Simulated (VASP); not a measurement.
# CuAs2 (Pnnm) in VASP: single point with PBEsol

Aim: the single point of CuAs2 with PBEsol.

Program: VASP 6.6.1. These are calculated values, not measurements. Logs are shortened: lines on timing, memory, paths and dates and some standing lists are left out, and cuts for length are marked.

## 1. The cell of the first run

It takes space group Pnnm (No. 58, orthorhombic). The conventional cell has a = 4.806 Å, b = 5.961 Å, c = 3.821 Å, α = 90.00°, β = 90.00°, γ = 90.00°. Cu (site symmetry 2/m) has 6 As at 2.44 to 2.49 Å within 3.2 Å. As (site symmetry m) has 3 Cu at 2.44 to 2.49 Å and 2 As at 2.48 to 3.20 Å within 3.2 Å.

## 2. Single point, PBEsol

INCAR reads:

```
SYSTEM = CuAs2
PREC = Accurate ; ENCUT = 520
EDIFF = 1E-6 ; ISMEAR = 1
SIGMA = 0.1 ; LREAL = .FALSE.
LASPH = .TRUE. ; NELM = 100
ALGO = Normal ; ISIF = 2
LWAVE = .FALSE. ; LCHARG = .TRUE.
GGA = PS ; LELF = .TRUE.
LVHAR = .TRUE. ; NBANDS = 30
```

KPOINTS reads:

```
regular mesh
0
G
  5 4 6
  0 0 0
```

POSCAR reads:

```
CuAs2
1.0
    4.8059740000      0.0000000000      0.0000000000
    0.0000000000      5.9606060000      0.0000000000
    0.0000000000      0.0000000000      3.8207230000
Cu As
2 4
Direct
    0.5000000000      0.5000000000      0.5000000000
    0.0000000000      0.0000000000      0.0000000000
    0.2940260000      0.8746160000      0.5000000000
    0.7059740000      0.1253840000      0.5000000000
    0.7940260000      0.6253840000      0.0000000000
    0.2059740000      0.3746160000      0.0000000000
```

Potentials or basis: VASP PAW PBE potentials, release 64 (Cu, As).

The run is started by

```bash
> cat potpaw_PBE.64/Cu/POTCAR potpaw_PBE.64/As/POTCAR > POTCAR
> mpirun -np 1 vasp_std > vasp.out
```

OUTCAR:

```text
SYSTEM = CuAs2
   PREC = Accurate
   ENCUT = 520
   EDIFF = 1E-6
   ISMEAR = 1
   LREAL = .FALSE.
   LASPH = .TRUE.
   NELM = 100
   ISIF = 2
   GGA = PS

 ion  position               nearest neighbor table
   1  0.500  0.500  0.500-   3 2.44   4 2.44   5 2.49   6 2.49   5 2.49   6 2.49
   2  0.000  0.000  0.000-   5 2.44   6 2.44   3 2.49   4 2.49   3 2.49   4 2.49
   3  0.294  0.875  0.500-   1 2.44   4 2.48   2 2.49   2 2.49
   4  0.706  0.125  0.500-   1 2.44   3 2.48   2 2.49   2 2.49
   5  0.794  0.625  0.000-   2 2.44   6 2.48   1 2.49   1 2.49
   6  0.206  0.375  0.000-   2 2.44   5 2.48   1 2.49   1 2.49

  LATTYP: Found a simple orthorhombic cell.
 ALAT       =     3.8207230000
 B/A-ratio  =     1.2578703036
 C/A-ratio  =     1.5600727925

  Lattice vectors:

 A1 = (   0.0000000000,   0.0000000000,   3.8207230000)
 A2 = (   4.8059740000,   0.0000000000,   0.0000000000)
 A3 = (   0.0000000000,   5.9606060000,   0.0000000000)

Analysis of symmetry for initial positions (statically):
=====================================================================
 Subroutine PRICEL returns:
 Original cell was already a primitive cell.

 Routine SETGRP: Setting up the symmetry group for a
 simple orthorhombic supercell.

 Subroutine GETGRP returns: Found  8 space group operations
 (whereof  4 operations were pure point group operations)
 out of a pool of  8 trial point group operations.

The static configuration has the point symmetry C_2h.
 The point group associated with its full space group is D_2h.

Analysis of symmetry for dynamics (positions and initial velocities):
=====================================================================
 Subroutine PRICEL returns:
 Original cell was already a primitive cell.

 Routine SETGRP: Setting up the symmetry group for a
 simple orthorhombic supercell.

 Subroutine GETGRP returns: Found  8 space group operations
 (whereof  4 operations were pure point group operations)
 out of a pool of  8 trial point group operations.

The dynamic configuration has the point symmetry C_2h.
 The point group associated with its full space group is D_2h.

 Subroutine INISYM returns: Found  8 space group operations
 (whereof  4 operations are pure point group operations),
 and found     1 'primitive' translations

----------------------------------------------------------------------------------------

                                     Primitive cell

  volume of cell :     109.4504

  direct lattice vectors                    reciprocal lattice vectors
     4.805974000  0.000000000  0.000000000     0.208074367  0.000000000  0.000000000
     0.000000000  5.960606000  0.000000000     0.000000000  0.167768177  0.000000000
     0.000000000  0.000000000  3.820723000     0.000000000  0.000000000  0.261730568

  length of vectors
     4.805974000  5.960606000  3.820723000     0.208074367  0.167768177  0.261730568

  position of ions in fractional coordinates (direct lattice)
     0.500000000  0.500000000  0.500000000
     0.000000000  0.000000000  0.000000000
     0.294026000  0.874616000  0.500000000
     0.705974000  0.125384000  0.500000000
     0.794026000  0.625384000  0.000000000
     0.205974000  0.374616000  0.000000000

  ion indices of the primitive-cell ions
   primitive index   ion index
                 1           1
                 2           2
                 3           3
                 4           4
                 5           5
                 6           6

----------------------------------------------------------------------------------------

 KPOINTS: regular mesh

Automatic generation of k-mesh.
 Grid dimensions read from file:
 generate k-points for:    5    4    6

 Generating k-lattice:

  Cartesian coordinates                     Fractional coordinates (reciprocal lattice)
     0.041614873  0.000000000  0.000000000     0.200000000  0.000000000  0.000000000
     0.000000000  0.041942044  0.000000000     0.000000000  0.250000000  0.000000000
     0.000000000  0.000000000  0.043621761     0.000000000  0.000000000  0.166666667

  Length of vectors
     0.041614873  0.041942044  0.043621761

  Shift w.r.t. Gamma in fractional coordinates (k-lattice)
     0.000000000  0.000000000  0.000000000

 Subroutine IBZKPT returns following result:
 ===========================================

 Found     36 irreducible k-points:

 Following reciprocal coordinates:
            Coordinates               Weight
  0.000000  0.000000  0.000000      1.000000
  0.200000  0.000000  0.000000      2.000000
  0.400000  0.000000  0.000000      2.000000
  0.000000  0.250000  0.000000      2.000000
  0.200000  0.250000  0.000000      4.000000
  0.400000  0.250000  0.000000      4.000000
[... 16 lines left out ...]
  0.200000  0.250000  0.333333      8.000000
  0.400000  0.250000  0.333333      8.000000
 [... further k-points ...]
   k-points           NKPTS =     36   k-points in BZ     NKDIM =     36   number of bands    NBANDS=     30
   number of dos      NEDOS =    301   number of ions     NIONS =      6
   total plane-waves  NPLWV =  48384
   dimension x,y,z NGX =    36 NGY =   48 NGZ =   28
   dimension x,y,z NGXF=    72 NGYF=   96 NGZF=   56
   ions per type =               2   4
   NGX,Y,Z   is equivalent  to a cutoff of  12.45, 13.39, 12.18 a.u.
   NGXF,Y,Z  is equivalent  to a cutoff of  24.91, 26.78, 24.37 a.u.
 SYSTEM =  CuAs2
   PREC   = accura    normal or accurate (medium, high low for compatibility)
   ISTART =      0    job   : 0-new  1-cont  2-samecut
   ICHARG =      2    charge: 1-file 2-atom 10-const
   ISPIN  =      1    spin polarized calculation?
   LNONCOLLINEAR =      F non collinear calculations
   LSORBIT =      F    spin-orbit coupling
   LASPH  =      T    aspherical Exc in radial PAW
   ENCUT  =  520.0 eV  38.22 Ry    6.18 a.u.   8.94 11.08  7.10*2*pi/ulx,y,z
   NELM   =    100;   NELMIN=  2; NELMDL= -5     # of ELM steps
   EDIFF  = 0.1E-05   stopping-criterion for ELM
   LREAL  =      F    real-space projection
   EDIFFG = 0.1E-04   stopping-criterion for IOM
   NSW    =      0    number of steps for IOM
   IBRION =     -1    ionic relax: 0-MD 1-quasi-New 2-CG
   NFREE  =      0    steps in history (QN), initial steepest desc. (CG)
   ISIF   =      2    stress and relaxation
   ISYM   =      2    0-nonsym 1-usesym 2-fastsym
   POTIM  = 0.5000    time-step for ionic-motion
   TEBEG  =    0.0;   TEEND  =   0.0 temperature during run
   PSTRESS=    0.0 pullay stress
   NELECT =      42.0000    total number of electrons
   NUPDOWN=      -1.0000    fix difference up-down
   EMIN   =  10.00;   EMAX   =-10.00  energy-range for DOS
   EFERMI =   0.00;   METHOD = LEGACY
   ISMEAR =     1;   SIGMA  =   0.10  broadening in eV -4-tet -1-fermi 0-gaus
   EFERMI_NEDOS =   21; number of points for ismear=-14 and -15
   IALGO  =     38    algorithm
   IMIX   =      4    mixing-type and parameters
     AMIX     =   0.40;   BMIX     =  1.00
     AMIX_MAG =   1.60;   BMIX_MAG =  1.00
  volume/ion in A,a.u.               =      18.24       123.10
  Fermi-wavevector in a.u.,A,eV,Ry     =   1.189649  2.248110 19.255842  1.415264
  Thomas-Fermi vector in A             =   2.325751
   LORBIT       =      0    0 simple, 1 ext, 2 COOP (PROOUT), +10 PAW based schemes
   GGA     = PS    functional components
   LHFCALC =     F    Hartree Fock is set to
   AEXX    =    0.0000 exact exchange contribution
   IVDW    =     0    specifies the selected vdW correction
   LEPSILON=     F    determine dielectric tensor
   LRPA    =     F    only Hartree local field effects (RPA)
 non-spin polarized calculation
 Methfessel and Paxton  Order N= 1 SIGMA  =   0.10
  energy-cutoff  :      520.00
  volume of cell :      109.45
 maximum number of plane-waves:      2966
 NGX is ok and might be reduce to    36
   NGX = 17   NGY = 23   NGZ = 15

 number of electron      41.9999993 magnetization

 Free energy of the ion-electron system (eV)
  ---------------------------------------------------
  ext. energy  EPLUGINS =         0.00000000
  ---------------------------------------------------
  free energy    TOTEN  =       -28.56922901 eV

  energy without entropy =      -28.56942521  energy(sigma->0) =      -28.56929441

 E-fermi :   5.4458     XC(G=0): -10.7540

 val. band max:        5.4446745748   @ k =   0.2000   0.0000   0.1667
 cond. band min:       5.4618488346   @ k =   0.4000   0.0000   0.0000
 fundamental gap:      0.0171742599
 Fermi energy:         5.4457917938

 k-point     1 :       0.0000    0.0000    0.0000
  band No.  band energies     occupation
      1      -8.3208      2.00000
      2      -5.9341      2.00000
      3      -4.4723      2.00000
      4      -3.5963      2.00000
      5      -0.5803      2.00000
      6       0.4645      2.00000
[... 22 lines left out ...]
     29      11.2781      0.00000
     30      11.6747      0.00000

 k-point     2 :       0.2000    0.0000    0.0000
  band No.  band energies     occupation
      1      -8.0915      2.00000
      2      -5.8995      2.00000
      3      -4.4756      2.00000
      4      -4.4267      2.00000
      5       0.1311      2.00000
      6       0.2378      2.00000
[... 22 lines left out ...]
     29      10.9219      0.00000
     30      12.1499      0.00000

 k-point     3 :       0.4000    0.0000    0.0000
  band No.  band energies     occupation
      1      -7.4230      2.00000
      2      -6.4392      2.00000
      3      -4.8882      2.00000
      4      -4.6088      2.00000
      5      -0.4530      2.00000
      6      -0.3346      2.00000
[... 682 lines left out ...]
     29      11.6194      0.00000
     30      13.0958      0.00000

 k-point    24 :       0.4000    0.2500    0.3333
  band No.  band energies     occupation
      1      -6.6267      2.00000
      2      -6.1350      2.00000
      3      -4.7673      2.00000
      4      -4.5591      2.00000
      5      -0.2324      2.00000
      6       0.2227      2.00000
[... 22 lines left out ...]
     29      12.6175      0.00000
     30      13.0759      0.00000

 [... further k-points ...]

------------------------ aborting loop because EDIFF is reached ----------------------------------------

  FORCE on cell =-STRESS in cart. coord.  units (eV):
  Direction    XX          YY          ZZ          XY          YZ          ZX
  --------------------------------------------------------------------------------------
  -------------------------------------------------------------------------------------
  Total       -1.9805954     -2.3567373     -2.8051971     -0.0000000      0.0000000      0.0000000
  in kB      -28.9927207    -34.4988297    -41.0635583     -0.0000000      0.0000000      0.0000000
  external PRESSURE =     -34.8517029 kB  Pullay stress =       0.0000000 kB

 VOLUME and BASIS-vectors are now :
 -----------------------------------------------------------------------------
  energy-cutoff  :      520.00
  volume of cell :      109.45
      direct lattice vectors                 reciprocal lattice vectors
     4.805974000  0.000000000  0.000000000     0.208074367  0.000000000  0.000000000
     0.000000000  5.960606000  0.000000000     0.000000000  0.167768177  0.000000000
     0.000000000  0.000000000  3.820723000     0.000000000  0.000000000  0.261730568

 POSITION                                       TOTAL-FORCE (eV/Angst)
 -----------------------------------------------------------------------------------
      2.40299      2.98030      1.91036         0.000000      0.000000      0.000000
      0.00000      0.00000      0.00000         0.000000      0.000000      0.000000
      1.41308      5.21324      1.91036        -0.137379      0.013577      0.000000
      3.39289      0.74736      1.91036         0.137379     -0.013577      0.000000
      3.81607      3.72767      0.00000        -0.137379     -0.013577      0.000000
      0.98991      2.23294      0.00000         0.137379      0.013577      0.000000
 -----------------------------------------------------------------------------------
    total drift:                                0.000000      0.000000      0.000000

  FREE ENERGIE OF THE ION-ELECTRON SYSTEM (eV)
  ---------------------------------------------------
  free  energy   TOTEN  =       -28.5692290069 eV

  energy  without entropy=      -28.5694252059  energy(sigma->0) =      -28.56929441
```

It took 70 s on 1 thread of Intel Xeon Platinum 8488C (Sapphire Rapids), shared host; peak memory 0.26 GiB.

Results:

```yaml
Free_energy: -28.5692 eV
Pressure: -3.5 GPa
Largest_force: 0.138 eV/Å
Band_gap_on_the_k_mesh: zero (bands 21 and 22 overlap by 2.39 eV)
```

Forces on the atoms (eV/Å):
```
Cu   0.000  0.000  0.000
Cu   0.000  0.000  0.000
As  -0.137  0.014  0.000
As   0.137 -0.014  0.000
As  -0.137 -0.014  0.000
As   0.137  0.014  0.000
```

Stress tensor (GPa, compression positive):
```
-2.90  0.00  0.00
 0.00 -3.45  0.00
 0.00  0.00 -4.11
```

Caveat: the cell stands under tension; the PAW data sets were made with another functional, which shifts forces and pressure a little.
